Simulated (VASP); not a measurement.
# A VASP study of Sr2CuO3 (r2SCAN + rVV10): structure first, properties next, part 2 of 2

Aim: relax Sr2CuO3 with r2SCAN + rVV10, compute its properties on that cell and hold them against experiment. The start is a cell from a database of measured crystal structures.

VASP 6.6.1; r2SCAN with rVV10, no spin polarisation; plane waves and PAW (Sr_sv, Cu, O).

Still holding for the runs below: This run has no spin polarisation, although Cu can carry a moment. Its electron count is odd, so without a moment it is a metal by construction. Oxides and halides of Cu are often magnetic insulators, and a metal at this level, without U or exact exchange, may be an artefact.

So far. Step 4 (Band structure (r2SCAN + rVV10)): There is no gap at this level. Step 4 (Band structure (r2SCAN + rVV10)): Of the bands kept, 1 crosses the Fermi level on this path. The relaxed cell has a, b, c = 3.495, 3.921, 12.606 Å (conventional setting).

## 5. Density of states (r2SCAN + rVV10) (continued)

With tetrahedra the forces and stress of a metal are not exact derivatives of the energy.

This step gave:

```yaml
irreducible_k_points: 343
free_energy_toten: -71.5902 eV
fermi_energy: 3.874 eV
pressure: -0.1142 GPa
dos_at_the_fermi_level: 0.7316 states/eV/cell
```

The density of states has structure finer than the step of the table below, so its rows give means over 0.5 eV, whole bins alone (the curve runs from -12.0 to 7.02 eV). Peaks (eV: height): total -5.07: 12.1, -4.00: 9.89, -2.19: 12.4, -1.86: 11.1; O p -5.07: 4.44, -3.67: 3.24, -2.28: 5.40, -1.86: 4.28; Cu d -5.07: 4.40, -4.00: 5.22, -3.51: 3.98, -1.86: 4.57; Sr d -2.28: 0.273, 4.63: 1, 5.45: 1.27; Cu p -4.91: 0.225, -3.67: 0.359, 3.07: 0.108.

States under -12.0 eV and over 7.0 eV are left out. The density of states by energy, zero at the Fermi level; means over each step; 7 of 9 lines; values in states/eV/cell:

```csv
energy (eV),total,O p,Cu d,Sr d,Cu p,Sr p,Cu s
-7.5,0,0,0,0,0,0,0
-7.0,0.121,0.0490,0.0214,0.00125,3.6e-4,7.6e-4,0.0188
-6.5,1.29,0.537,0.254,0.00953,0.0158,0.00539,0.172
-6.0,0.779,0.349,0.115,0.00698,0.0336,0.00434,0.0824
-5.5,1.39,0.586,0.267,0.0175,0.0505,0.0114,0.0666
-5.0,6.94,2.62,2.23,0.0989,0.148,0.0904,0.117
-4.5,4.88,1.68,1.66,0.0802,0.0690,0.0827,0.0168
-4.0,5.40,1.59,2.39,0.0697,0.0692,0.104,0.00702
-3.5,6.90,2.48,2.14,0.138,0.214,0.101,0.0734
-3.0,5.46,2.00,1.89,0.128,0.0373,0.0778,0.0367
-2.5,6.88,3.21,1.69,0.141,0.0382,0.100,0.0628
-2.0,9.40,3.83,3.51,0.171,0.0178,0.103,0.00424
-1.5,2.69,1.06,1.10,0.0276,0.00250,0.0321,0.0168
-1.0,0.775,0.172,0.439,0.00709,0.0106,0.00430,0.0315
-0.5,0.604,0.174,0.316,0.00590,0.0140,0.00345,0.00900
0.0,0.696,0.228,0.348,0.00768,0.0146,0.00430,0.00214
0.5,1.40,0.502,0.676,0.0179,0.0104,0.00882,0.00529
1.0,0.225,0.0836,0.107,0.00283,4.5e-4,0.00132,0.00135
1.5,0.245,0.0187,0.00484,0.0382,0.0338,0.00117,0
2.0,0.417,0.0384,0.0258,0.0571,0.0430,0.00232,0.00726
2.5,0.821,0.0978,0.0725,0.111,0.0549,0.00742,0.0254
3.0,1.38,0.218,0.118,0.163,0.0940,0.0164,0.0445
3.5,0.964,0.140,0.0647,0.149,0.0563,0.0128,0.0213
4.0,0.684,0.0768,0.0393,0.165,0.0105,0.00859,0.0134
4.5,2.13,0.208,0.0476,0.692,0.0146,0.0325,0.0148
5.0,2.56,0.258,0.0254,0.729,0.0202,0.0687,0.0155
5.5,3.80,0.435,0.0335,1.10,0.0333,0.117,0.0377
6.0,2.08,0.117,0.0226,0.878,0.0146,0.0346,0.0237
6.5,2.86,0.152,0.0282,1.21,0.0271,0.0461,0.0619
```

The finer mesh and the other smearing move the Fermi level by +0.12 eV from the 9×9×9 run, one measure of the sampling error in the zero of the bands above. Of the states within 0.3 eV of the Fermi level, the largest shares in the PAW spheres are Cu d 50 % and O p 33 %. The rest lies in smaller channels or between the spheres.

## 6. Optical spectrum (r2SCAN + rVV10)

LOPTICS sums transitions from filled to empty bands. NBANDS is raised for it.

Input file INCAR:

```
SYSTEM = Sr2CuO3
PREC = Accurate
ENCUT = 520
EDIFF = 1E-06
NELM = 100
ISMEAR = 0
SIGMA = 0.05
LREAL = .FALSE.
ALGO = Normal
METAGGA = R2SCAN
LUSE_VDW = .TRUE.
IVDW_NL = 2
BPARAM = 11.95
CPARAM = 0.0093
LASPH = .TRUE.
NBANDS = 72
LORBIT = 11
LWAVE = .FALSE.
LCHARG = .FALSE.
KPAR = 4
LOPTICS = .TRUE.
NEDOS = 1500
CSHIFT = 0.1
```

Input file POSCAR:

```
Sr2CuO3
1.0
   -1.7475145689      1.9606738519      6.3028988651
    1.7475145689     -1.9606738519      6.3028988651
    1.7475145689      1.9606738519     -6.3028988651
Sr Cu O
2 1 3
Direct
    0.1468790849      0.6468790849      0.5000000000
    0.8531209151      0.3531209151      0.5000000000
    0.5000000000      0.0000000000      0.5000000000
    0.3456815665      0.8456815665      0.5000000000
    0.6543184335      0.1543184335      0.5000000000
    0.0000000000      0.0000000000      0.0000000000
```

Input file KPOINTS:

```
Automatic mesh
0
Gamma
13 13 13
0 0 0
```

The projector-augmented-wave data sets are Sr_sv, Cu and O (PBE family, release 64).

Command:

```console
$ mpirun -np 4 vasp_std
```

Run time: 24 min. Hardware: 4 MPI ranks of Intel Xeon 6975P-C (Granite Rapids), shared host.

The run was cut off at its time limit.

More ranks or a longer limit would be the way on.

## 7. What came out

```json
{
 "relaxed volume": "14.40 Å³/atom",
 "relaxed conventional cell a, b, c": "3.495, 3.921, 12.606 Å",
 "space group after relaxing, within 0.02 Å": "Immm (No. 71)",
 "band gap": "none, a metal",
 "DOS at the Fermi level": "0.732 states/eV/cell"
}
```

What this shows: With r2SCAN + rVV10, Sr2CuO3 relaxes to 14.40 Å³/atom in space group Immm (held by the symmetry of the run) and comes out as a metal. Against the listed cell the volume lies -0.1 % (a +0.3 %, b +0.2 %, c -0.6 %). Not obtained: optical spectrum (r2SCAN + rVV10), because the run hit its time limit. Band structure (r2SCAN + rVV10): Of the bands kept, 1 crosses the Fermi level on this path. Spin-orbit coupling is left out; it would split some degenerate bands. A metal found without U or exact exchange in such a compound may be an artefact of the functional and of the small cell. Magnetism was not tested. With an odd electron count and no spin the cell is a metal by construction. No search among competing phases was made, and a listed structure need not be the one stable at ambient conditions. All values are for a static lattice at zero temperature.

Calculation against experiment:

| quantity | measured | r2SCAN with rVV10 |
| --- | --- | --- |
| lattice constant a (our axis c, matched by order of length) (Å) | 12.709 | 12.606 (-0.8 %) |
| lattice constant b (Å) | 3.914 | 3.921 (+0.2 %) |
| lattice constant c (our axis a, matched by order of length) (Å) | 3.499 | 3.495 (-0.1 %) |

Measured values from arxiv:1501.02334 (2015).

Verdict: The lattice constant a is off by -0.8 %. The lattice constant b is off by +0.2 %. The lattice constant c is off by -0.1 %. The magnetic state of these runs (no moments) need not be that of the sample, so the match is not graded. For lattice constants the calculation has a static lattice, without zero-point motion or thermal expansion.

[Lines on the potential files, build, host, timing and source positions are cut from VASP's logs without a mark.]

[Logs are printed without paths, hosts, clocks, repeated set-up lines and the standing remarks that a program may print on its own settings, such as how far it seeks lower states.]

[Hosts, paths, dates, database ids (printed as entryN), source tags and the programs' standing remarks are cut or masked in the printed files.]

[A measured line is paired with the nearest computed mode of its activity, which favours agreement.]

[In band tables of VASP the shares of atoms and orbitals are scaled to a sum of 1 inside the atoms' spheres.]
